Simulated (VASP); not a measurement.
# BaZn (Pm-3m) in VASP: a series of runs, part 2 of 2

VASP 6.6.1.

## Step 3: Vibrations by perturbation theory, PBEsol (32.32 Å³/atom)

This run uses another cell than the first one, of 32.32 Å³/atom.

The input, INCAR:

```
SYSTEM = BaZn
ALGO = Normal
EDIFF = 1E-8
ENCUT = 520
GGA = PS
IBRION = 8
ISIF = 2
ISMEAR = -1
LASPH = .TRUE.
LCHARG = .FALSE.
LREAL = .FALSE.
LWAVE = .FALSE.
NBANDS = 18
NELM = 80
NSW = 1
PREC = Accurate
SIGMA = 0.1
```

The input, KPOINTS:

```
k-points
0
G
  10 10 10
  0 0 0
```

The input, POSCAR:

```
BaZn
1.0
    4.0131267741      0.0000000000      0.0000000000
    0.0000000000      4.0131267741      0.0000000000
    0.0000000000      0.0000000000      4.0131267741
Ba Zn
1 1
Direct
    0.0000000000      0.0000000000      0.0000000000
    0.5000000000      0.5000000000      0.5000000000
```

Potentials or basis: VASP PAW PBE potentials, release 64 (Ba_sv, Zn).

On the command line:

```console
$ cat potpaw_PBE.64/Ba_sv/POTCAR potpaw_PBE.64/Zn/POTCAR > POTCAR
$ mpirun -np 1 vasp_std > vasp.out
```

OUTCAR:

```text
SYSTEM = BaZn
   EDIFF = 1E-8
   ENCUT = 520
   GGA = PS
   IBRION = 8
   ISIF = 2
   ISMEAR = -1
   LASPH = .TRUE.
   LREAL = .FALSE.
   NELM = 80
   NSW = 1
   PREC = Accurate

 ion  position               nearest neighbor table
   1  0.000  0.000  0.000-   2 3.48   2 3.48   2 3.48   2 3.48   2 3.48   2 3.48   2 3.48   2 3.48

   2  0.500  0.500  0.500-   1 3.48   1 3.48   1 3.48   1 3.48   1 3.48   1 3.48   1 3.48   1 3.48

  LATTYP: Found a simple cubic cell.
 ALAT       =     4.0131267741

  Lattice vectors:

 A1 = (   4.0131267741,   0.0000000000,   0.0000000000)
 A2 = (   0.0000000000,   4.0131267741,   0.0000000000)
 A3 = (   0.0000000000,   0.0000000000,   4.0131267741)

Analysis of symmetry for initial positions (statically):
=====================================================================
 Subroutine PRICEL returns:
 Original cell was already a primitive cell.

 Routine SETGRP: Setting up the symmetry group for a
 simple cubic supercell.

 Subroutine GETGRP returns: Found 48 space group operations
 (whereof 48 operations were pure point group operations)
 out of a pool of 48 trial point group operations.

The static configuration has the point symmetry O_h .

Analysis of symmetry for dynamics (positions and initial velocities):
=====================================================================
 Subroutine PRICEL returns:
 Original cell was already a primitive cell.

 Routine SETGRP: Setting up the symmetry group for a
 simple cubic supercell.

 Subroutine GETGRP returns: Found 48 space group operations
 (whereof 48 operations were pure point group operations)
 out of a pool of 48 trial point group operations.

The dynamic configuration has the point symmetry O_h .

 Subroutine INISYM returns: Found 48 space group operations
 (whereof 48 operations are pure point group operations),
 and found     1 'primitive' translations

----------------------------------------------------------------------------------------

                                     Primitive cell

  volume of cell :      64.6322

  direct lattice vectors                    reciprocal lattice vectors
     4.013126774  0.000000000  0.000000000     0.249182260  0.000000000  0.000000000
     0.000000000  4.013126774  0.000000000     0.000000000  0.249182260  0.000000000
     0.000000000  0.000000000  4.013126774     0.000000000  0.000000000  0.249182260

  length of vectors
     4.013126774  4.013126774  4.013126774     0.249182260  0.249182260  0.249182260

  position of ions in fractional coordinates (direct lattice)
     0.000000000  0.000000000  0.000000000
     0.500000000  0.500000000  0.500000000

  ion indices of the primitive-cell ions
   primitive index   ion index
[... 125 lines left out ...]

 val. band max:        2.1855467278   @ k =   0.4000   0.4000   0.2000
 cond. band min:       2.2394925321   @ k =   0.5000   0.4000   0.4000
 fundamental gap:      0.0539458043
 Fermi energy:         2.2117386416

 k-point     1 :       0.0000    0.0000    0.0000
  band No.  band energies     occupation
      1     -25.9471      2.00000
      2     -10.8791      2.00000
      3     -10.8791      2.00000
      4     -10.8791      2.00000
      5      -4.7912      2.00000
      6      -4.7912      2.00000
[... 481 lines left out ...]
      5      -4.7654      2.00000
      6      -4.7279      2.00000
[... 10 lines left out ...]
     17       8.9654      0.00000
     18       9.6740      0.00000

 [... further k-points ...]

------------------------ aborting loop because EDIFF is reached ----------------------------------------

  FORCE on cell =-STRESS in cart. coord.  units (eV):
  Direction    XX          YY          ZZ          XY          YZ          ZX
  --------------------------------------------------------------------------------------
  -------------------------------------------------------------------------------------
  Total        0.0085080      0.0085080      0.0085080      0.0000000      0.0000000      0.0000000
  in kB        0.2109053      0.2109053      0.2109053      0.0000000      0.0000000      0.0000000
  external PRESSURE =       0.2109053 kB  Pullay stress =       0.0000000 kB

 VOLUME and BASIS-vectors are now :
 -----------------------------------------------------------------------------
  energy-cutoff  :      520.00
  volume of cell :       64.63
      direct lattice vectors                 reciprocal lattice vectors
     4.013126774  0.000000000  0.000000000     0.249182260  0.000000000  0.000000000
     0.000000000  4.013126774  0.000000000     0.000000000  0.249182260  0.000000000
     0.000000000  0.000000000  4.013126774     0.000000000  0.000000000  0.249182260

 POSITION                                       TOTAL-FORCE (eV/Angst)
 -----------------------------------------------------------------------------------
      0.00000      0.00000      0.00000         0.000000      0.000000      0.000000
      2.00656      2.00656      2.00656         0.000000      0.000000      0.000000
 -----------------------------------------------------------------------------------
    total drift:                                0.000000      0.000000      0.000000

  FREE ENERGIE OF THE ION-ELECTRON SYSTEM (eV)
  ---------------------------------------------------
  free  energy   TOTEN  =        -3.9936046501 eV

  energy  without entropy=       -3.9428078471  energy(sigma->0) =       -3.96820625

[... ionic steps 2 to 3 ...]

--------------------------------------- Ionic step        4  -------------------------------------------

------------------------ aborting loop because EDIFF is reached ----------------------------------------

[... ionic steps 5 to 6 ...]

--------------------------------------- Ionic step        7  -------------------------------------------

 Free energy of the ion-electron system (eV)
  ---------------------------------------------------
  ---------------------------------------------------
  free energy    TOTEN  =        -0.21089294 eV

  energy without entropy =       -0.21089294

------------------------ aborting loop because EDIFF is reached ----------------------------------------

 INTERNAL STRAIN TENSOR  FOR ION    2  DIRECTION 1   (eV/Angst):
 -----------------------------------------------------------------------------
     0.00870  0.00000  0.00000
    -0.00000  0.00009  0.00000
    -0.00000  0.00000  0.00009

 INTERNAL STRAIN TENSOR FOR ION    2 for displacements in x,y,z  (eV/Angst):
          X           Y           Z          XY          YZ          ZX
  --------------------------------------------------------------------------------
  x     0.00000     0.00000     0.00000     0.00000     0.00000     0.00000
  y     0.00000     0.00000     0.00000     0.00000     0.00000     0.00000
  z     0.00000     0.00000     0.00000     0.00000     0.00000     0.00000

 SECOND DERIVATIVES (NOT SYMMETRIZED)
 ------------------------------------
               1X          1Y          1Z          2X          2Y          2Z
  1X    -1.759913   -0.000000    0.000000    1.759913    0.000000   -0.000000
  1Y    -0.000000   -1.759913   -0.000000    0.000000    1.759913    0.000000
  1Z    -0.000000   -0.000000   -1.759913    0.000000    0.000000    1.759913
  2X     1.815810   -0.000000    0.000000   -1.815810    0.000000    0.000000
  2Y     0.000000    1.815810   -0.000000    0.000000   -1.815810    0.000000
  2Z    -0.000000    0.000000    1.815810    0.000000    0.000000   -1.815810

 Eigenvectors and eigenvalues of the dynamical matrix
 ----------------------------------------------------

   1 f  =    3.149502 THz    19.788904 2PiTHz  105.056076 cm-1    13.025288 meV
             X         Y         Z           dx          dy          dz
      0.000000  0.000000  0.000000     0.561955   -0.000000    0.000000
      2.006563  2.006563  2.006563    -0.827168   -0.000000    0.000000
[... 21 lines left out ...]
   6 f/i=    0.022887 THz     0.143803 2PiTHz    0.763425 cm-1     0.094653 meV
             X         Y         Z           dx          dy          dz
      0.000000  0.000000  0.000000    -0.000000    0.000000    0.827168
      2.006563  2.006563  2.006563     0.000000    0.000000    0.561955

--------------------------------------------------------------------------------------------------------

 ELASTIC MODULI CONTR FROM IONIC RELAXATION (kBar)
 Direction    XX          YY          ZZ          XY          YZ          ZX
 --------------------------------------------------------------------------------
 XX           0.0000      0.0000      0.0000      0.0000      0.0000      0.0000
 YY           0.0000      0.0000      0.0000      0.0000      0.0000      0.0000
 ZZ           0.0000      0.0000      0.0000      0.0000      0.0000      0.0000
 XY           0.0000      0.0000      0.0000      0.0000      0.0000      0.0000
 YZ           0.0000      0.0000      0.0000      0.0000      0.0000      0.0000
 ZX           0.0000      0.0000      0.0000      0.0000      0.0000      0.0000
 --------------------------------------------------------------------------------
```

Wall time 7 min (1 thread of Oxide Virtual Turin-like, shared host); peak memory 0.45 GiB.

Results:

```
Highest phonon frequency at Γ : 105 cm⁻¹
```

Phonon frequencies in cm⁻¹ (negative: imaginary):
| q point | frequencies |
| --- | --- |
| (0.000, 0.000, 0.000) | -1 -1 -1 105 105 105 |

Caveat: the PAW data sets were made with another functional, which shifts forces and pressure a little; spin-orbit coupling is left out, which moves the levels of the heavy elements.
